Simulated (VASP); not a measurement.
# LiPb (P4/mmm) in VASP: further runs, part 2 of 2

VASP 6.6.1. The steps go on from the part before.

### Step 3. Single point, PBEsol (strain +0.0175 x Voigt [1, 1, 0, 0, 0, 0])

Contents of INCAR:

```
SYSTEM = LiPb
PREC = Accurate ; ENCUT = 520
EDIFF = 1E-7 ; ISMEAR = 0
SIGMA = 0.15 ; LREAL = .False.
LASPH = .True. ; NELM = 100
ALGO = Fast ; ISIF = 2
LWAVE = .False. ; LCHARG = .False.
GGA = PS ; NBANDS = 16
```

Contents of KPOINTS:

```
regular mesh
0
Gamma
  14 14 14
  0 0 0
```

Contents of POSCAR:

```
LiPb
1.0
    3.5836350000      0.0000000000      0.0000000000
    0.0000000000      3.5836350000      0.0000000000
    0.0000000000      0.0000000000      3.5220000000
Li Pb
1 1
Direct
    0.5000000000      0.5000000000      0.5000000000
    0.0000000000      0.0000000000      0.0000000000
```

Potentials or basis: VASP PAW PBE potentials, release 64 (Li_sv, Pb_d).

Launch:

```
cat potpaw_PBE.64/Li_sv/POTCAR potpaw_PBE.64/Pb_d/POTCAR > POTCAR
mpirun -np 1 vasp_std > vasp.out
```

OUTCAR:

```text
SYSTEM = LiPb
   PREC = Accurate
   ENCUT = 520
   EDIFF = 1E-7
   ISMEAR = 0
   LREAL = .False.
   LASPH = .True.
   NELM = 100
   ISIF = 2
   GGA = PS

 ion  position               nearest neighbor table
   1  0.500  0.500  0.500-   2 3.09   2 3.09   2 3.09   2 3.09   2 3.09   2 3.09   2 3.09   2 3.09

   2  0.000  0.000  0.000-   1 3.09   1 3.09   1 3.09   1 3.09   1 3.09   1 3.09   1 3.09   1 3.09

  LATTYP: Found a simple tetragonal cell.
 ALAT       =     3.5836350000
 C/A-ratio  =     0.9828009828

  Lattice vectors:

 A1 = (   3.5836350000,   0.0000000000,   0.0000000000)
 A2 = (   0.0000000000,   3.5836350000,   0.0000000000)
 A3 = (   0.0000000000,   0.0000000000,   3.5220000000)

Analysis of symmetry for initial positions (statically):
=====================================================================
 Subroutine PRICEL returns:
 Original cell was already a primitive cell.

 Routine SETGRP: Setting up the symmetry group for a
 simple tetragonal supercell.

 Subroutine GETGRP returns: Found 16 space group operations
 (whereof 16 operations were pure point group operations)
 out of a pool of 16 trial point group operations.

The static configuration has the point symmetry D_4h.

Analysis of symmetry for dynamics (positions and initial velocities):
=====================================================================
 Subroutine PRICEL returns:
 Original cell was already a primitive cell.

 Routine SETGRP: Setting up the symmetry group for a
 simple tetragonal supercell.

 Subroutine GETGRP returns: Found 16 space group operations
 (whereof 16 operations were pure point group operations)
 out of a pool of 16 trial point group operations.

The dynamic configuration has the point symmetry D_4h.

 Subroutine INISYM returns: Found 16 space group operations
 (whereof 16 operations are pure point group operations),
 and found     1 'primitive' translations

----------------------------------------------------------------------------------------

                                     Primitive cell

  volume of cell :      45.2311

  direct lattice vectors                    reciprocal lattice vectors
     3.583635000  0.000000000  0.000000000     0.279046276  0.000000000  0.000000000
     0.000000000  3.583635000  0.000000000     0.000000000  0.279046276  0.000000000
     0.000000000  0.000000000  3.522000000     0.000000000  0.000000000  0.283929585

  length of vectors
     3.583635000  3.583635000  3.522000000     0.279046276  0.279046276  0.283929585

  position of ions in fractional coordinates (direct lattice)
     0.500000000  0.500000000  0.500000000
     0.000000000  0.000000000  0.000000000

  ion indices of the primitive-cell ions
   primitive index   ion index
                 1           1
                 2           2

----------------------------------------------------------------------------------------

 KPOINTS: regular mesh

Automatic generation of k-mesh.
 Grid dimensions read from file:
 generate k-points for:   14   14   14

 Generating k-lattice:

  Cartesian coordinates                     Fractional coordinates (reciprocal lattice)
     0.019931877  0.000000000  0.000000000     0.071428571  0.000000000  0.000000000
     0.000000000  0.019931877  0.000000000     0.000000000  0.071428571  0.000000000
     0.000000000  0.000000000  0.020280685     0.000000000  0.000000000  0.071428571

  Length of vectors
     0.019931877  0.019931877  0.020280685

  Shift w.r.t. Gamma in fractional coordinates (k-lattice)
     0.000000000  0.000000000  0.000000000

 Subroutine IBZKPT returns following result:
 ===========================================

 Found    288 irreducible k-points:

 Following reciprocal coordinates:
            Coordinates               Weight
  0.000000  0.000000  0.000000      1.000000
  0.071429  0.000000  0.000000      4.000000
  0.142857  0.000000  0.000000      4.000000
  0.214286  0.000000  0.000000      4.000000
  0.285714  0.000000  0.000000      4.000000
  0.357143  0.000000  0.000000      4.000000
[... 16 lines left out ...]
  0.285714  0.214286  0.000000      8.000000
  0.357143  0.214286  0.000000      8.000000
 [... further k-points ...]
   k-points           NKPTS =    288   k-points in BZ     NKDIM =    288   number of bands    NBANDS=     16
   number of dos      NEDOS =    301   number of ions     NIONS =      2
   total plane-waves  NPLWV =  21952
   dimension x,y,z NGX =    28 NGY =   28 NGZ =   28
   dimension x,y,z NGXF=    56 NGYF=   56 NGZF=   56
   ions per type =               1   1
   NGX,Y,Z   is equivalent  to a cutoff of  12.99, 12.99, 13.22 a.u.
   NGXF,Y,Z  is equivalent  to a cutoff of  25.98, 25.98, 26.43 a.u.
 SYSTEM =  LiPb
   PREC   = accura    normal or accurate (medium, high low for compatibility)
   ISTART =      0    job   : 0-new  1-cont  2-samecut
   ICHARG =      2    charge: 1-file 2-atom 10-const
   ISPIN  =      1    spin polarized calculation?
   LNONCOLLINEAR =      F non collinear calculations
   LSORBIT =      F    spin-orbit coupling
   LASPH  =      T    aspherical Exc in radial PAW
   ENCUT  =  520.0 eV  38.22 Ry    6.18 a.u.   6.66  6.66  6.55*2*pi/ulx,y,z
   NELM   =    100;   NELMIN=  2; NELMDL= -5     # of ELM steps
   EDIFF  = 0.1E-06   stopping-criterion for ELM
   LREAL  =      F    real-space projection
   EDIFFG = 0.1E-05   stopping-criterion for IOM
   NSW    =      0    number of steps for IOM
   IBRION =     -1    ionic relax: 0-MD 1-quasi-New 2-CG
   NFREE  =      0    steps in history (QN), initial steepest desc. (CG)
   ISIF   =      2    stress and relaxation
   ISYM   =      2    0-nonsym 1-usesym 2-fastsym
   POTIM  = 0.5000    time-step for ionic-motion
   TEBEG  =    0.0;   TEEND  =   0.0 temperature during run
   PSTRESS=    0.0 pullay stress
   NELECT =      17.0000    total number of electrons
   NUPDOWN=      -1.0000    fix difference up-down
   EMIN   =  10.00;   EMAX   =-10.00  energy-range for DOS
   EFERMI =   0.00;   METHOD = LEGACY
   ISMEAR =     0;   SIGMA  =   0.15  broadening in eV -4-tet -1-fermi 0-gaus
   EFERMI_NEDOS =   21; number of points for ismear=-14 and -15
   IALGO  =     68    algorithm
   IMIX   =      4    mixing-type and parameters
     AMIX     =   0.40;   BMIX     =  1.00
     AMIX_MAG =   1.60;   BMIX_MAG =  1.00
  volume/ion in A,a.u.               =      22.62       152.62
  Fermi-wavevector in a.u.,A,eV,Ry     =   1.181441  2.232600 18.991062  1.395804
  Thomas-Fermi vector in A             =   2.317715
   LORBIT       =      0    0 simple, 1 ext, 2 COOP (PROOUT), +10 PAW based schemes
   GGA     = PS    functional components
   LHFCALC =     F    Hartree Fock is set to
   AEXX    =    0.0000 exact exchange contribution
   IVDW    =     0    specifies the selected vdW correction
   LEPSILON=     F    determine dielectric tensor
   LRPA    =     F    only Hartree local field effects (RPA)
 non-spin polarized calculation
 RMM-DIIS sequential band-by-band and
 Gauss-broadening in eV      SIGMA  =   0.15
  energy-cutoff  :      520.00
  volume of cell :       45.23
 maximum number of plane-waves:      1242
 NGX is ok and might be reduce to    28
   NGX = 13   NGY = 13   NGZ = 13

 number of electron      17.0000007 magnetization

 Free energy of the ion-electron system (eV)
  ---------------------------------------------------
  ext. energy  EPLUGINS =         0.00000000
  ---------------------------------------------------
  free energy    TOTEN  =        -6.55321123 eV

  energy without entropy =       -6.54585411  energy(sigma->0) =       -6.54953267

 E-fermi :   5.2015     XC(G=0):  -9.4802

 val. band max:        5.1985966514   @ k =   0.5000   0.2143   0.2857
 cond. band min:       5.2022810976   @ k =   0.2857   0.2857   0.4286
 fundamental gap:      0.0036844462
 Fermi energy:         5.2015022698

 k-point     1 :       0.0000    0.0000    0.0000
  band No.  band energies     occupation
      1     -40.7753      2.00000
      2     -11.5750      2.00000
      3     -11.5567      2.00000
      4     -11.3395      2.00000
      5     -11.3325      2.00000
      6     -11.3325      2.00000
[... 8 lines left out ...]
     15      17.7001      0.00000
     16      17.8585      0.00000
[... 419 lines left out ...]
 k-point    24 :       0.3571    0.2143    0.0000
  band No.  band energies     occupation
      1     -40.7740      2.00000
      2     -11.5168      2.00000
      3     -11.4295      2.00000
      4     -11.3842      2.00000
      5     -11.3588      2.00000
      6     -11.3531      2.00000
[... 8 lines left out ...]
     15      16.1971      0.00000
     16      18.3696      0.00000

 [... further k-points ...]
[... 5 lines left out ...]
  --------------------------------------------------------------------------------------
  -------------------------------------------------------------------------------------
  Total       -0.4786200     -0.4786200     -0.3170251      0.0000000      0.0000000      0.0000000
  in kB      -16.9537029    -16.9537029    -11.2296802      0.0000000      0.0000000      0.0000000
  external PRESSURE =     -15.0456953 kB  Pullay stress =       0.0000000 kB

 VOLUME and BASIS-vectors are now :
 -----------------------------------------------------------------------------
  energy-cutoff  :      520.00
  volume of cell :       45.23
      direct lattice vectors                 reciprocal lattice vectors
     3.583635000  0.000000000  0.000000000     0.279046276  0.000000000  0.000000000
     0.000000000  3.583635000  0.000000000     0.000000000  0.279046276  0.000000000
     0.000000000  0.000000000  3.522000000     0.000000000  0.000000000  0.283929585

 POSITION                                       TOTAL-FORCE (eV/Angst)
 -----------------------------------------------------------------------------------
      1.79182      1.79182      1.76100         0.000000      0.000000      0.000000
      0.00000      0.00000      0.00000         0.000000      0.000000      0.000000
 -----------------------------------------------------------------------------------
    total drift:                               -0.000000      0.000000      0.000000

  FREE ENERGIE OF THE ION-ELECTRON SYSTEM (eV)
  ---------------------------------------------------
  free  energy   TOTEN  =        -6.5532112317 eV

  energy  without entropy=       -6.5458541066  energy(sigma->0) =       -6.54953267
```

stdout:

```text
POSCAR found type information on POSCAR LiPb
 POSCAR found :  2 types and       2 ions
 scaLAPACK will be used
 -----------------------------------------------------------------------------
|                                                                             |
|                                                                             |
|     You enforced a specific xc type in the INCAR file but a different       |
|     I HOPE YOU KNOW WHAT YOU ARE DOING!                                     |
|                                                                             |
 -----------------------------------------------------------------------------

 LDA part: xc-table for (Slater+PW92), standard interpolation
 POSCAR, INCAR and KPOINTS ok, starting setup
 FFT: planning ... GRIDC
 FFT: planning ... GRID_SOFT
 FFT: planning ... GRID
 WAVECAR not read
 entering main loop
WARNING in EDDRMM: call to ZHEGV failed, returncode =   8  4     16
WARNING in EDDRMM: call to ZHEGV failed, returncode =   8  4      9
WARNING in EDDRMM: call to ZHEGV failed, returncode =   6  3     13
 num prob RMM:  17    -0.655321154611E+01    0.19585E-06   -0.20340E-06 14045   0.999E-03    0.507E-03
WARNING in EDDRMM: call to ZHEGV failed, returncode =   6  3      9
WARNING in EDDRMM: call to ZHEGV failed, returncode =   6  3      9
WARNING in EDDRMM: call to ZHEGV failed, returncode =   8  4      8
 num prob RMM:  20    -0.655321123165E+01   -0.25979E-07   -0.60785E-07 12624   0.480E-03
```

Wall time 2.8 min (1 thread of Intel Xeon Platinum 8488C (Sapphire Rapids), shared host); peak memory 0.3 GiB.

What came out:

| Quantity | Value |
| --- | --- |
| Free energy | -6.5532 eV |
| Band gap on the k mesh | zero (an odd number of electrons rules out a gap without spin polarisation) |

Caveat: the cell differs from its parent crystal (strain +0.0175 x Voigt [1, 1, 0, 0, 0, 0]); the cutoff is under 1.25 times the usual one of these potentials, so pressure, stress and relaxed cells hold a basis-set (Pulay) error; the PAW data sets were made with another functional, which shifts forces and pressure a little; spin-orbit coupling is left out, which moves the levels of the heavy elements.

### Step 4. Single point, PBEsol (strain +0.0200 x Voigt [1, 1, 0, 0, 0, 0])

Contents of INCAR:

```
SYSTEM = LiPb
ALGO = Fast
EDIFF = 1E-6
ENCUT = 520
GGA = PS
ISIF = 2
ISMEAR = 0
LASPH = .True.
LCHARG = .False.
LREAL = .False.
LWAVE = .False.
NBANDS = 16
NELM = 80
PREC = Accurate
SIGMA = 0.15
```

Contents of KPOINTS:

```
k-points
0
Gamma
  14 14 14
  0 0 0
```

Contents of POSCAR:

```
LiPb
1.0
    3.5924400000      0.0000000000      0.0000000000
    0.0000000000      3.5924400000      0.0000000000
    0.0000000000      0.0000000000      3.5220000000
Li Pb
1 1
Direct
    0.5000000000      0.5000000000      0.5000000000
    0.0000000000      0.0000000000      0.0000000000
```

Launch:

```
cat potpaw_PBE.64/Li_sv/POTCAR potpaw_PBE.64/Pb_d/POTCAR > POTCAR
mpirun -np 1 vasp_std > vasp.out
```

It took 2.1 min on 1 thread of Intel Xeon Platinum 8488C (Sapphire Rapids), shared host; peak memory 0.31 GiB.

It converged, with:

```yaml
Free_energy: -6.5509 eV
Band_gap_on_the_k_mesh: zero (an odd number of electrons rules out a gap without spin polarisation)
```

Levels at points of the mesh, in eV from the Fermi level:
| k point | band 6 | band 7 | band 8 | band 9 | band 10 | band 11 | band 12 | band 13 |
| --- | --- | --- | --- | --- | --- | --- | --- | --- |
| (0.00, 0.00, 0.00) | -16.53 | -10.36 | 2.13 | 2.13 | 2.56 | 5.21 | 6.27 | 6.58 |
| (0.50, 0.00, 0.00) | -16.52 | -8.95 | -3.85 | 4.31 | 4.76 | 5.85 | 7.10 | 7.50 |
| (0.50, 0.50, 0.00) | -16.43 | -7.40 | -2.69 | -2.69 | 2.21 | 6.47 | 8.57 | 9.09 |
| (0.00, 0.00, 0.50) | -16.53 | -8.80 | -3.83 | 4.45 | 4.45 | 5.69 | 7.20 | 7.20 |
| (0.50, 0.00, 0.50) | -16.41 | -7.24 | -2.68 | -2.57 | 2.31 | 6.17 | 8.28 | 8.71 |
| (0.50, 0.50, 0.50) | -16.40 | -5.82 | -0.65 | -0.48 | -0.48 | 2.52 | 2.56 | 2.56 |

Caveat: the cell differs from its parent crystal (strain +0.0200 x Voigt [1, 1, 0, 0, 0, 0]); the cutoff is under 1.25 times the usual one of these potentials, so pressure, stress and relaxed cells hold a basis-set (Pulay) error; the PAW data sets were made with another functional, which shifts forces and pressure a little; spin-orbit coupling is left out, which moves the levels of the heavy elements.

### Step 5. Summary

| cell | further INCAR settings | gap on the mesh (eV) |
| --- | --- | --- |
| a = 3.575, b = 3.575, c = 3.522 Å, 2 atoms | ALGO = Fast; EDIFF = 1e-06; NBANDS = 16 | none |
| a = 3.584, b = 3.584, c = 3.522 Å, 2 atoms | ALGO = Fast; EDIFF = 1e-07; NBANDS = 16 | none |
| a = 3.592, b = 3.592, c = 3.522 Å, 2 atoms | ALGO = Fast; EDIFF = 1e-06; NBANDS = 16 | none |

Alike in all rows: task single point; level PBEsol; potentials or basis VASP PAW PBE potentials, release 64 (Li_sv, Pb_d); no spin polarisation; k mesh 14 × 14 × 14; cutoff (eV) 520; smearing gaussian 0.15 eV.

Caveats: the cutoff is under 1.25 times the usual one of these potentials, so pressure, stress and relaxed cells hold a basis-set (Pulay) error; the PAW data sets were made with another functional, which shifts forces and pressure a little; spin-orbit coupling is left out, which moves the levels of the heavy elements.

Total energies depend on the potentials used, so only differences within one code and one set of settings carry meaning.
